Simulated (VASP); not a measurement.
# Mg3Zr (R-3m) in VASP: single point with PBEsol

Aim: the single point of Mg3Zr with PBEsol.

Everything below comes from runs of VASP 6.6.1. Logs are shortened: lines on timing, memory, paths and dates and some standing lists are left out, and cuts for length are marked.

### Step 1. The cell of the first run

It takes space group R-3m (No. 166, trigonal). The conventional cell has a = 4.716 Å, b = 4.716 Å, c = 13.750 Å, α = 90.00°, β = 90.00°, γ = 120.00°. Within 4.0 Å of Mg (site symmetry -3m) lie 8 Mg at 3.02 to 3.28 Å and 6 Zr at 3.56 Å. Mg (site symmetry 3m) has 4 Zr at 2.90 to 3.60 Å and 10 Mg at 3.02 to 3.77 Å within 3.8 Å. Zr (site symmetry -3m) has 14 Mg at 2.90 to 3.60 Å within 3.8 Å.

### Step 2. Single point, PBEsol (strained and its atoms moved)

File INCAR:

```
ALGO = Fast
EDIFF = 1E-7
ENCUT = 520
GGA = PS
ISIF = 2
ISMEAR = 0
ISYM = 0
LASPH = T
LCHARG = F
LREAL = F
LWAVE = F
NBANDS = 17
NELM = 60
PREC = Accurate
SIGMA = 0.1
```

File KPOINTS:

```
k-points
0
Gamma
  9 10 9
```

File POSCAR:

```
Mg3Zr
1.0
    0.0000000000      3.3346698430      3.3346698430
    3.7577394430     -0.4230696000      3.7577394430
    3.3346698430      3.3346698430      0.0000000000
Mg Zr
3 1
Direct
    0.0000000000      0.0000000000      0.0000000000
    0.2384203935      0.2847388195      0.2384203935
    0.7615796065      0.7152611805      0.7615796065
    0.5000000000      0.5000000000      0.5000000000
```

Potentials or basis: VASP PAW PBE potentials, release 64 (Mg, Zr_sv).

Started as:

```console
$ cat potpaw_PBE.64/Mg/POTCAR potpaw_PBE.64/Zr_sv/POTCAR > POTCAR
$ mpirun -np 1 vasp_std > vasp.out
```

OUTCAR:

```text
EDIFF = 1E-7
   ENCUT = 520
   GGA = PS
   ISIF = 2
   ISMEAR = 0
   ISYM = 0
   LASPH = T
   LREAL = F
   NELM = 60
   PREC = Accurate

 ion  position               nearest neighbor table
   1  0.000  0.000  0.000-   3 3.02   3 3.02   2 3.02   3 3.02   2 3.02   2 3.02   2 3.28   3 3.28
                             4 3.56   4 3.56   4 3.56   4 3.56   4 3.56   4 3.56
   2  0.238  0.285  0.238-   4 2.90   4 2.90   4 2.90   1 3.02   1 3.02   1 3.02   1 3.28   3 3.36
                             3 3.36   3 3.36   4 3.60
   3  0.762  0.715  0.762-   4 2.90   4 2.90   4 2.90   1 3.02   1 3.02   1 3.02   1 3.28   2 3.36
                             2 3.36   2 3.36   4 3.60
   4  0.500  0.500  0.500-   2 2.90   2 2.90   2 2.90   3 2.90   3 2.90   3 2.90   1 3.56   1 3.56
                             1 3.56   1 3.56   1 3.56   1 3.56   3 3.60   2 3.60

IMPORTANT INFORMATION: All symmetrisations will be switched off!
NOSYMM: (Re-)initialisation of all symmetry stuff for point group C_1.

----------------------------------------------------------------------------------------

                                     Primitive cell

  volume of cell :      88.2768

  direct lattice vectors                    reciprocal lattice vectors
     0.000000000  3.334669843  3.334669843    -0.141949125  0.141949125  0.157930637
     3.757739443 -0.423069600  3.757739443     0.125967613 -0.125967613  0.125967613
     3.334669843  3.334669843  0.000000000     0.157930637  0.141949125 -0.141949125

  length of vectors
     4.715935318  5.331059869  4.715935318     0.255423559  0.218182305  0.255423559

  position of ions in fractional coordinates (direct lattice)
     0.000000000  0.000000000  0.000000000
     0.238420394  0.284738819  0.238420394
     0.761579606  0.715261181  0.761579606
     0.500000000  0.500000000  0.500000000

  ion indices of the primitive-cell ions
   primitive index   ion index
                 1           1
                 2           2
                 3           3
                 4           4

----------------------------------------------------------------------------------------

 KPOINTS: k-points

Automatic generation of k-mesh.
 Grid dimensions read from file:
 generate k-points for:    9   10    9

 Generating k-lattice:

  Cartesian coordinates                     Fractional coordinates (reciprocal lattice)
    -0.015772125  0.015772125  0.017547849     0.111111111  0.000000000  0.000000000
     0.012596761 -0.012596761  0.012596761     0.000000000  0.100000000  0.000000000
     0.017547849  0.015772125 -0.015772125     0.000000000  0.000000000  0.111111111

  Length of vectors
     0.028380395  0.021818231  0.028380395

  Shift w.r.t. Gamma in fractional coordinates (k-lattice)
     0.000000000  0.000000000  0.000000000

 -----------------------------------------------------------------------------
|                                                                             |
|           W    W    AA    RRRRR   N    N  II  N    N   GGGG   !!!           |
|           W    W   A  A   R    R  NN   N  II  NN   N  G    G  !!!           |
|           W    W  A    A  R    R  N N  N  II  N N  N  G       !!!           |
|           W WW W  AAAAAA  RRRRR   N  N N  II  N  N N  G  GGG   !            |
|           WW  WW  A    A  R   R   N   NN  II  N   NN  G    G                |
|           W    W  A    A  R    R  N    N  II  N    N   GGGG   !!!           |
|                                                                             |
|     Your reciprocal lattice and k-lattice belong to different lattice       |
|     classes:                                                                |
|                                                                             |
|        The reciprocal lattice is rhombohedral (trigonal),                   |
|        whereas your k-lattice is base-centered monoclinic.                  |
|                                                                             |
|     Results are often still useful ...                                      |
|                                                                             |
 -----------------------------------------------------------------------------

 WARNING: IBZKPT: internal override: KBLOWUP is changed to .FALSE.
      ... skipping the blow-up phase ...

 Subroutine IBZKPT returns following result:
 ===========================================

 Found    406 irreducible k-points:

 Following reciprocal coordinates:
            Coordinates               Weight
  0.000000  0.000000  0.000000      1.000000
  0.111111  0.000000  0.000000      2.000000
  0.222222 -0.000000  0.000000      2.000000
  0.333333  0.000000  0.000000      2.000000
  0.444444 -0.000000  0.000000      2.000000
  0.000000  0.100000  0.000000      2.000000
[... 16 lines left out ...]
 -0.111111  0.200000  0.000000      2.000000
  0.000000  0.300000  0.000000      2.000000
 [... further k-points ...]
   k-points           NKPTS =    406   k-points in BZ     NKDIM =    406   number of bands    NBANDS=     17
   number of dos      NEDOS =    301   number of ions     NIONS =      4
   total plane-waves  NPLWV =  51840
   dimension x,y,z NGX =    36 NGY =   40 NGZ =   36
   dimension x,y,z NGXF=    72 NGYF=   80 NGZF=   72
   ions per type =               3   1
   NGX,Y,Z   is equivalent  to a cutoff of  12.69, 12.47, 12.69 a.u.
   NGXF,Y,Z  is equivalent  to a cutoff of  25.38, 24.95, 25.38 a.u.
 SYSTEM =  unknown system
   PREC   = accura    normal or accurate (medium, high low for compatibility)
   ISTART =      0    job   : 0-new  1-cont  2-samecut
   ICHARG =      2    charge: 1-file 2-atom 10-const
   ISPIN  =      1    spin polarized calculation?
   LNONCOLLINEAR =      F non collinear calculations
   LSORBIT =      F    spin-orbit coupling
   LASPH  =      T    aspherical Exc in radial PAW
   ENCUT  =  520.0 eV  38.22 Ry    6.18 a.u.   8.77  9.91  8.77*2*pi/ulx,y,z
   NELM   =     60;   NELMIN=  2; NELMDL= -5     # of ELM steps
   EDIFF  = 0.1E-06   stopping-criterion for ELM
   LREAL  =      F    real-space projection
   EDIFFG = 0.1E-05   stopping-criterion for IOM
   NSW    =      0    number of steps for IOM
   IBRION =     -1    ionic relax: 0-MD 1-quasi-New 2-CG
   NFREE  =      0    steps in history (QN), initial steepest desc. (CG)
   ISIF   =      2    stress and relaxation
   ISYM   =      0    0-nonsym 1-usesym 2-fastsym
   POTIM  = 0.5000    time-step for ionic-motion
   TEBEG  =    0.0;   TEEND  =   0.0 temperature during run
   PSTRESS=    0.0 pullay stress
   NELECT =      18.0000    total number of electrons
   NUPDOWN=      -1.0000    fix difference up-down
   EMIN   =  10.00;   EMAX   =-10.00  energy-range for DOS
   EFERMI =   0.00;   METHOD = LEGACY
   ISMEAR =     0;   SIGMA  =   0.10  broadening in eV -4-tet -1-fermi 0-gaus
   EFERMI_NEDOS =   21; number of points for ismear=-14 and -15
   IALGO  =     68    algorithm
   IMIX   =      4    mixing-type and parameters
     AMIX     =   0.40;   BMIX     =  1.00
     AMIX_MAG =   1.60;   BMIX_MAG =  1.00
  volume/ion in A,a.u.               =      22.07       148.93
  Fermi-wavevector in a.u.,A,eV,Ry     =   0.963570  1.820884 12.632570  0.928468
  Thomas-Fermi vector in A             =   2.093127
   LORBIT       =      0    0 simple, 1 ext, 2 COOP (PROOUT), +10 PAW based schemes
   GGA     = PS    functional components
   LHFCALC =     F    Hartree Fock is set to
   AEXX    =    0.0000 exact exchange contribution
   IVDW    =     0    specifies the selected vdW correction
   LEPSILON=     F    determine dielectric tensor
   LRPA    =     F    only Hartree local field effects (RPA)
 non-spin polarized calculation
 RMM-DIIS sequential band-by-band and
 Gauss-broadening in eV      SIGMA  =   0.10
  energy-cutoff  :      520.00
  volume of cell :       88.28
 maximum number of plane-waves:      2399
   NGX = 17   NGY = 19   NGZ = 17

 number of electron      18.0000000 magnetization

 Free energy of the ion-electron system (eV)
  ---------------------------------------------------
  ext. energy  EPLUGINS =         0.00000000
  ---------------------------------------------------
  free energy    TOTEN  =       -13.13427788 eV

  energy without entropy =      -13.12374086  energy(sigma->0) =      -13.12900937

 E-fermi :   4.3087     XC(G=0):  -9.3806

 val. band max:        4.3060520354   @ k =   0.2222   0.3000   0.2222
 cond. band min:       4.3126854072   @ k =  -0.3333   0.0000   0.2222
 fundamental gap:      0.0066333719
 Fermi energy:         4.3086627937

 k-point     1 :       0.0000    0.0000    0.0000
  band No.  band energies     occupation
      1     -44.8256      2.00000
      2     -22.9291      2.00000
      3     -22.8857      2.00000
      4     -22.8855      2.00000
      5      -2.3581      2.00000
      6       2.7697      2.00000
[... 9 lines left out ...]
     16       9.5748      0.00000
     17       9.5814      0.00000

 k-point     2 :       0.1111    0.0000    0.0000
  band No.  band energies     occupation
      1     -44.8255      2.00000
      2     -22.9291      2.00000
      3     -22.8873      2.00000
      4     -22.8860      2.00000
      5      -2.2231      2.00000
      6       2.8000      2.00000
[... 9 lines left out ...]
     16       9.2482      0.00000
     17       9.4163      0.00000

 k-point     3 :       0.2222   -0.0000    0.0000
  band No.  band energies     occupation
      1     -44.8254      2.00000
      2     -22.9290      2.00000
      3     -22.8917      2.00000
      4     -22.8870      2.00000
      5      -1.8251      2.00000
      6       2.4830      2.00000
[... 9 lines left out ...]
     16       8.7986      0.00000
     17       9.5333      0.00000

 k-point     4 :       0.3333    0.0000    0.0000
  band No.  band energies     occupation
      1     -44.8252      2.00000
      2     -22.9288      2.00000
      3     -22.8966      2.00000
      4     -22.8881      2.00000
      5      -1.1863      2.00000
      6       1.6293      2.00000
[... 9 lines left out ...]
     16       8.8179      0.00000
     17       9.4395      0.00000

 k-point     5 :       0.4444   -0.0000    0.0000
  band No.  band energies     occupation
      1     -44.8251      2.00000
      2     -22.9288      2.00000
      3     -22.8998      2.00000
      4     -22.8889      2.00000
      5      -0.3481      2.00000
      6       0.6343      2.00000
[... 9 lines left out ...]
     16       8.9579      0.00000
     17       9.5371      0.00000

 k-point     6 :       0.0000    0.1000    0.0000
  band No.  band energies     occupation
      1     -44.8256      2.00000
      2     -22.9295      2.00000
      3     -22.8858      2.00000
      4     -22.8855      2.00000
      5      -2.2811      2.00000
      6       2.4652      2.00000
[... 9 lines left out ...]
     16       9.1758      0.00000
     17       9.1763      0.00000
[... 281 lines left out ...]
 k-point    21 :      -0.3333    0.2000    0.0000
  band No.  band energies     occupation
      1     -44.8252      2.00000
      2     -22.9300      2.00000
      3     -22.8967      2.00000
      4     -22.8883      2.00000
      5      -0.5943      2.00000
      6       1.3955      2.00000
[... 9 lines left out ...]
     16       9.2239      0.00000
     17       9.8862      0.00000

 k-point    22 :      -0.2222    0.2000    0.0000
  band No.  band energies     occupation
      1     -44.8253      2.00000
      2     -22.9306      2.00000
      3     -22.8918      2.00000
      4     -22.8871      2.00000
      5      -1.3128      2.00000
      6       1.5327      2.00000
[... 9 lines left out ...]
     16       9.1203      0.00000
     17       9.9085      0.00000

 k-point    23 :      -0.1111    0.2000    0.0000
  band No.  band energies     occupation
      1     -44.8255      2.00000
      2     -22.9308      2.00000
      3     -22.8875      2.00000
      4     -22.8861      2.00000
      5      -1.8090      2.00000
      6       1.5800      2.00000
[... 9 lines left out ...]
     16       8.5113      0.00000
     17       9.3870      0.00000

 k-point    24 :       0.0000    0.3000    0.0000
  band No.  band energies     occupation
      1     -44.8255      2.00000
      2     -22.9317      2.00000
      3     -22.8860      2.00000
      4     -22.8857      2.00000
      5      -1.6804      2.00000
      6       0.9997      2.00000
[... 9 lines left out ...]
     16       8.6025      0.00000
     17       9.3202      0.00000

 [... further k-points ...]

------------------------ aborting loop because EDIFF is reached ----------------------------------------

  FORCE on cell =-STRESS in cart. coord.  units (eV):
  Direction    XX          YY          ZZ          XY          YZ          ZX
  --------------------------------------------------------------------------------------
  -------------------------------------------------------------------------------------
  Total        0.3083209      0.2967252      0.3083356      2.6361793      2.6361767     -2.6227207
  in kB        5.5958589      5.3854038      5.5961266     47.8452406     47.8451932    -47.6009747
  external PRESSURE =       5.5257964 kB  Pullay stress =       0.0000000 kB

 VOLUME and BASIS-vectors are now :
 -----------------------------------------------------------------------------
  energy-cutoff  :      520.00
  volume of cell :       88.28
      direct lattice vectors                 reciprocal lattice vectors
     0.000000000  3.334669843  3.334669843    -0.141949125  0.141949125  0.157930637
     3.757739443 -0.423069600  3.757739443     0.125967613 -0.125967613  0.125967613
     3.334669843  3.334669843  0.000000000     0.157930637  0.141949125 -0.141949125

 POSITION                                       TOTAL-FORCE (eV/Angst)
 -----------------------------------------------------------------------------------
      0.00000      0.00000      0.00000        -0.000001      0.000000      0.000000
      1.86503      1.46964      1.86503        -0.370746      0.371043     -0.370744
      5.22738      4.77663      5.22738         0.370745     -0.371043      0.370744
      3.54620      3.12314      3.54620         0.000002     -0.000000     -0.000000
 -----------------------------------------------------------------------------------
    total drift:                                0.000003     -0.000001     -0.000000

  FREE ENERGIE OF THE ION-ELECTRON SYSTEM (eV)
  ---------------------------------------------------
  free  energy   TOTEN  =       -13.1342778756 eV

  energy  without entropy=      -13.1237408555  energy(sigma->0) =      -13.12900937
```

It took 16 min on 1 thread of AMD EPYC 7R13 (Zen 3), shared host; peak memory 0.68 GiB.

Results:

- Free energy: -13.1343 eV
- Pressure: 0.6 GPa
- Largest force: 0.642 eV/Å
- Band gap on the k mesh: zero (bands 9 and 10 overlap by 0.70 eV)

Forces on the atoms (eV/Å):
```
Mg   0.000  0.000  0.000
Mg  -0.371  0.371 -0.371
Mg   0.371 -0.371  0.371
Zr   0.000  0.000  0.000
```

Levels at points of the mesh, in eV from the Fermi level:
```csv
k point,band 5,band 6,band 7,band 8,band 9,band 10,band 11,band 12,band 13,band 14
"(0.00, 0.00, 0.00)",-6.67,-1.54,-0.99,-0.99,0.23,0.23,0.54,2.73,2.73,3.90
"(0.00, 0.50, 0.00)",-5.02,-4.65,-1.07,-1.07,0.54,0.54,0.76,2.55,2.55,2.98
```

Caveat: the cell differs from its parent crystal (strained and its atoms moved); the PAW data sets were made with another functional, which shifts forces and pressure a little.
